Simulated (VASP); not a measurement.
# VSe2 (P-3m1) in VASP: single point with LDA+U

Aim: the single point of VSe2 with LDA+U.

All numbers are computed with VASP 6.6.1; they aren't measurements. Logs are shortened: lines on timing, memory, paths and dates and some standing lists are left out, and cuts for length are marked.

### 1 The structure

The structure is trigonal, space group P-3m1 (No. 164). The conventional cell has a = 3.355 Å, b = 3.355 Å, c = 6.134 Å, α = 90.00°, β = 90.00°, γ = 120.00°. V (site symmetry -3m) has 6 Se at 2.47 Å as nearest neighbours. Se (site symmetry 3m) is surrounded by 3 V at 2.47 Å.

### 2 Single point, LDA+U

Contents of INCAR:

```
SYSTEM = VSe2
PREC = Accurate
ENCUT = 520
EDIFF = 1E-6
ISMEAR = 0
SIGMA = 0.05
LREAL = .FALSE.
LASPH = .TRUE.
NELM = 150
ALGO = Normal
ISIF = 2
LWAVE = .FALSE.
LCHARG = .FALSE.
LMAXMIX = 4
LDAU = .TRUE.
LDAUTYPE = 2
LDAUL = 2 -1
LDAUU = 4 0
LDAUJ = 0 0
LDAUPRINT = 1
GGA = CA
NBANDS = 20
```

Contents of KPOINTS:

```
Automatic mesh
0
G
  7 7 3
  0 0 0
```

Contents of POSCAR:

```
VSe2
1.0
    3.3550015500      0.0000000000      0.0000000000
   -1.6775007700      2.9055165700      0.0000000000
    0.0000000000      0.0000000000      6.1339990500
V Se
1 2
Direct
    0.0000000000      0.0000000000      0.0000000000
    0.3333333333      0.6666666667      0.2500000000
    0.6666666667      0.3333333333      0.7500000000
```

Potentials or basis: VASP PAW LDA potentials, release 64 (V_sv, Se).

Run with:

```
> cat potpaw_LDA.64/V_sv/POTCAR potpaw_LDA.64/Se/POTCAR > POTCAR
> mpirun -np 1 vasp_std > vasp.out
```

OUTCAR:

```text
SYSTEM = VSe2
   PREC = Accurate
   ENCUT = 520
   EDIFF = 1E-6
   ISMEAR = 0
   LREAL = .FALSE.
   LASPH = .TRUE.
   NELM = 150
   ISIF = 2
   GGA = CA

 ion  position               nearest neighbor table
   1  0.000  0.000  0.000-   2 2.47   3 2.47   2 2.47   3 2.47   3 2.47   2 2.47
   2  0.333  0.667  0.250-   1 2.47   1 2.47   1 2.47
   3  0.667  0.333  0.750-   1 2.47   1 2.47   1 2.47

  LATTYP: Found a hexagonal cell.
 ALAT       =     3.3550015500
 C/A-ratio  =     1.8283148185

  Lattice vectors:

 A1 = (   3.3550015500,   0.0000000000,   0.0000000000)
 A2 = (  -1.6775007700,   2.9055165700,   0.0000000000)
 A3 = (   0.0000000000,   0.0000000000,   6.1339990500)

Analysis of symmetry for initial positions (statically):
=====================================================================
 Subroutine PRICEL returns:
 Original cell was already a primitive cell.

 Routine SETGRP: Setting up the symmetry group for a
 hexagonal supercell.

 Subroutine GETGRP returns: Found 12 space group operations
 (whereof 12 operations were pure point group operations)
 out of a pool of 24 trial point group operations.

The static configuration has the point symmetry D_3d.

Analysis of symmetry for dynamics (positions and initial velocities):
=====================================================================
 Subroutine PRICEL returns:
 Original cell was already a primitive cell.

 Routine SETGRP: Setting up the symmetry group for a
 hexagonal supercell.

 Subroutine GETGRP returns: Found 12 space group operations
 (whereof 12 operations were pure point group operations)
 out of a pool of 24 trial point group operations.

The dynamic configuration has the point symmetry D_3d.

 Subroutine INISYM returns: Found 12 space group operations
 (whereof 12 operations are pure point group operations),
 and found     1 'primitive' translations

----------------------------------------------------------------------------------------

                                     Primitive cell

  volume of cell :      59.7943

  direct lattice vectors                    reciprocal lattice vectors
     3.355001550  0.000000000  0.000000000     0.298062455  0.172086438  0.000000000
    -1.677500770  2.905516570  0.000000000     0.000000000  0.344172878  0.000000000
     0.000000000  0.000000000  6.133999050     0.000000000  0.000000000  0.163025783

  length of vectors
     3.355001550  3.355001546  6.133999050     0.344172878  0.344172878  0.163025783

  position of ions in fractional coordinates (direct lattice)
     0.000000000  0.000000000  0.000000000
     0.333333333  0.666666667  0.250000000
     0.666666667  0.333333333  0.750000000

  ion indices of the primitive-cell ions
   primitive index   ion index
                 1           1
                 2           2
                 3           3

----------------------------------------------------------------------------------------

 KPOINTS: Automatic mesh

Automatic generation of k-mesh.
 Grid dimensions read from file:
 generate k-points for:    7    7    3

 Generating k-lattice:

  Cartesian coordinates                     Fractional coordinates (reciprocal lattice)
     0.042580351  0.024583777  0.000000000     0.142857143 -0.000000000  0.000000000
     0.000000000  0.049167554  0.000000000     0.000000000  0.142857143  0.000000000
     0.000000000  0.000000000  0.054341928     0.000000000  0.000000000  0.333333333

  Length of vectors
     0.049167554  0.049167554  0.054341928

[... 35 lines left out ...]
   ions per type =               1   2
   NGX,Y,Z   is equivalent  to a cutoff of  13.87, 13.87, 13.01 a.u.
   NGXF,Y,Z  is equivalent  to a cutoff of  27.75, 27.75, 26.02 a.u.
 SYSTEM =  VSe2
   PREC   = accura    normal or accurate (medium, high low for compatibility)
   ISTART =      0    job   : 0-new  1-cont  2-samecut
   ICHARG =      2    charge: 1-file 2-atom 10-const
   ISPIN  =      1    spin polarized calculation?
   LNONCOLLINEAR =      F non collinear calculations
   LSORBIT =      F    spin-orbit coupling
   LASPH  =      T    aspherical Exc in radial PAW
   ENCUT  =  520.0 eV  38.22 Ry    6.18 a.u.   6.24  6.24 11.41*2*pi/ulx,y,z
   NELM   =    150;   NELMIN=  2; NELMDL= -5     # of ELM steps
   EDIFF  = 0.1E-05   stopping-criterion for ELM
   LREAL  =      F    real-space projection
   EDIFFG = 0.1E-04   stopping-criterion for IOM
   NSW    =      0    number of steps for IOM
   IBRION =     -1    ionic relax: 0-MD 1-quasi-New 2-CG
   NFREE  =      0    steps in history (QN), initial steepest desc. (CG)
   ISIF   =      2    stress and relaxation
   ISYM   =      2    0-nonsym 1-usesym 2-fastsym
   POTIM  = 0.5000    time-step for ionic-motion
   TEBEG  =    0.0;   TEEND  =   0.0 temperature during run
   PSTRESS=    0.0 pullay stress
   NELECT =      25.0000    total number of electrons
   NUPDOWN=      -1.0000    fix difference up-down
   EMIN   =  10.00;   EMAX   =-10.00  energy-range for DOS
   EFERMI =   0.00;   METHOD = LEGACY
   ISMEAR =     0;   SIGMA  =   0.05  broadening in eV -4-tet -1-fermi 0-gaus
   EFERMI_NEDOS =   21; number of points for ismear=-14 and -15
   IALGO  =     38    algorithm
   IMIX   =      4    mixing-type and parameters
     AMIX     =   0.40;   BMIX     =  1.00
     AMIX_MAG =   1.60;   BMIX_MAG =  1.00
  volume/ion in A,a.u.               =      19.93       134.50
  Fermi-wavevector in a.u.,A,eV,Ry     =   1.224151  2.313309 20.388944  1.498545
  Thomas-Fermi vector in A             =   2.359236
   LORBIT       =      0    0 simple, 1 ext, 2 COOP (PROOUT), +10 PAW based schemes
 LDA+U is selected, type is set to LDAUTYPE =  2
   angular momentum for each species LDAUL =     2   -1
   U (eV)           for each species LDAUU =   4.0  0.0
   J (eV)           for each species LDAUJ =   0.0  0.0
   GGA     = CA    functional components
   LHFCALC =     F    Hartree Fock is set to
   AEXX    =    0.0000 exact exchange contribution
   IVDW    =     0    specifies the selected vdW correction
   LEPSILON=     F    determine dielectric tensor
   LRPA    =     F    only Hartree local field effects (RPA)
 non-spin polarized calculation
 Gauss-broadening in eV      SIGMA  =   0.05
  energy-cutoff  :      520.00
  volume of cell :       59.79
 maximum number of plane-waves:      1624
 NGX is ok and might be reduce to    28
   NGX = 13   NGY = 13   NGZ = 23

atom =   1  type =  1  l = 2

 onsite density matrix

spin component  1

  0.2544  0.0000 -0.0000 -0.0148  0.0000
  0.0000  0.3913  0.0000  0.0000 -0.0148
 -0.0000  0.0000  0.2047  0.0000 -0.0000
 -0.0148  0.0000  0.0000  0.3913 -0.0000
  0.0000 -0.0148 -0.0000 -0.0000  0.2544

spin component  2

  0.2544  0.0000 -0.0000 -0.0148  0.0000
  0.0000  0.3913  0.0000  0.0000 -0.0148
 -0.0000  0.0000  0.2047  0.0000 -0.0000
 -0.0148  0.0000  0.0000  0.3913 -0.0000
  0.0000 -0.0148 -0.0000 -0.0000  0.2544

 occupancies and eigenvectors

  o =  0.2047  v = -0.0000 -0.0000 -1.0000 -0.0000 -0.0000  0.0000  0.0000  0.0000  0.0000  0.0000      0.0000  0.0000  0.0000  0.0000  0.0000  0.0000  0.0000  0.0000  0.0000  0.0000
  o =  0.2047  v =  0.0000  0.0000  0.0000  0.0000  0.0000 -0.0000 -0.0000 -1.0000 -0.0000 -0.0000      0.0000  0.0000  0.0000  0.0000  0.0000  0.0000  0.0000  0.0000  0.0000  0.0000
  o =  0.2528  v =  0.5549 -0.0884 -0.0000  0.0594 -0.8251  0.0000  0.0000  0.0000  0.0000  0.0000      0.0000  0.0000  0.0000  0.0000  0.0000  0.0000  0.0000  0.0000  0.0000  0.0000
  o =  0.2528  v =  0.0000  0.0000  0.0000  0.0000  0.0000  0.5549 -0.0884 -0.0000  0.0594 -0.8251      0.0000  0.0000  0.0000  0.0000  0.0000  0.0000  0.0000  0.0000  0.0000  0.0000
  o =  0.2528  v =  0.0000  0.0000  0.0000  0.0000  0.0000 -0.8251 -0.0594  0.0000 -0.0884 -0.5549      0.0000  0.0000  0.0000  0.0000  0.0000  0.0000  0.0000  0.0000  0.0000  0.0000
  o =  0.2528  v = -0.8251 -0.0594  0.0000 -0.0884 -0.5549  0.0000  0.0000  0.0000  0.0000  0.0000      0.0000  0.0000  0.0000  0.0000  0.0000  0.0000  0.0000  0.0000  0.0000  0.0000
  o =  0.3929  v =  0.0000  0.0000  0.0000  0.0000  0.0000 -0.0594 -0.8251  0.0000  0.5549  0.0884      0.0000  0.0000  0.0000  0.0000  0.0000  0.0000  0.0000  0.0000  0.0000  0.0000
  o =  0.3929  v = -0.0594 -0.8251  0.0000  0.5549  0.0884  0.0000  0.0000  0.0000  0.0000  0.0000      0.0000  0.0000  0.0000  0.0000  0.0000  0.0000  0.0000  0.0000  0.0000  0.0000
  o =  0.3929  v =  0.0000  0.0000  0.0000  0.0000  0.0000 -0.0884  0.5549  0.0000  0.8251 -0.0594      0.0000  0.0000  0.0000  0.0000  0.0000  0.0000  0.0000  0.0000  0.0000  0.0000
  o =  0.3929  v = -0.0884  0.5549  0.0000  0.8251 -0.0594  0.0000  0.0000  0.0000  0.0000  0.0000      0.0000  0.0000  0.0000  0.0000  0.0000  0.0000  0.0000  0.0000  0.0000  0.0000

 number of electron      25.0000001 magnetization

 Free energy of the ion-electron system (eV)
  ---------------------------------------------------
  ext. energy  EPLUGINS =         0.00000000
  ---------------------------------------------------
  free energy    TOTEN  =       -16.22023126 eV

  energy without entropy =      -16.21386843  energy(sigma->0) =      -16.21704984

 E-fermi :   5.6625     XC(G=0): -10.6707

 val. band max:        5.6461992443   @ k =   0.4286   0.1429   0.3333
 cond. band min:       5.7227805017   @ k =   0.0000   0.0000   0.0000
 fundamental gap:      0.0765812574
 Fermi energy:         5.6625420978

 k-point     1 :       0.0000    0.0000    0.0000
  band No.  band energies     occupation
      1     -59.1553      2.00000
      2     -33.4312      2.00000
      3     -33.4312      2.00000
      4     -33.2982      2.00000
      5      -9.1939      2.00000
      6      -7.7471      2.00000
[... 449 lines left out ...]
     19      12.3404      0.00000
     20      13.2223      0.00000

------------------------ aborting loop because EDIFF is reached ----------------------------------------

  FORCE on cell =-STRESS in cart. coord.  units (eV):
  Direction    XX          YY          ZZ          XY          YZ          ZX
  --------------------------------------------------------------------------------------
  -------------------------------------------------------------------------------------
  Total       -1.0356250     -1.0356250     -0.1739128     -0.0000000      0.0000000     -0.0000000
  in kB      -27.7493831    -27.7493830     -4.6599617     -0.0000000      0.0000000     -0.0000000
  external PRESSURE =     -20.0529093 kB  Pullay stress =       0.0000000 kB

 VOLUME and BASIS-vectors are now :
 -----------------------------------------------------------------------------
  energy-cutoff  :      520.00
  volume of cell :       59.79
      direct lattice vectors                 reciprocal lattice vectors
     3.355001550  0.000000000  0.000000000     0.298062455  0.172086438  0.000000000
    -1.677500770  2.905516570  0.000000000     0.000000000  0.344172878  0.000000000
     0.000000000  0.000000000  6.133999050     0.000000000  0.000000000  0.163025783

 POSITION                                       TOTAL-FORCE (eV/Angst)
 -----------------------------------------------------------------------------------
      0.00000      0.00000      0.00000        -0.000000      0.000000     -0.000000
      0.00000      1.93701      1.53350        -0.000000     -0.000000      0.112950
      1.67750      0.96851      4.60050         0.000000      0.000000     -0.112950
 -----------------------------------------------------------------------------------
    total drift:                               -0.000000     -0.000000      0.000000

  FREE ENERGIE OF THE ION-ELECTRON SYSTEM (eV)
  ---------------------------------------------------
  free  energy   TOTEN  =       -16.2202312567 eV

  energy  without entropy=      -16.2138684286  energy(sigma->0) =      -16.21704984
```

Run time: 24 s. Hardware: 1 thread of Intel Xeon Platinum 8488C (Sapphire Rapids), shared host; peak memory 0.16 GiB.

What came out:

- Free energy: -16.2202 eV
- Pressure: -2.0 GPa
- Largest force: 0.113 eV/Å
- Band gap on the k mesh: none (metal or under the smearing width)

Forces in eV/Å, atoms in the order of the input:
```
V    0.000  0.000  0.000
Se   0.000  0.000  0.113
Se   0.000  0.000 -0.113
```

Eigenvalues of the final occupation matrices:
```tsv
site	spin	trace	eigenvalues
site 1 d	1	1.50	0.20 0.25 0.25 0.39 0.39
site 1 d	2	1.50	0.20 0.25 0.25 0.39 0.39
```

Caveat: the run has no spin polarisation; U without spin polarisation on a metal has little footing.
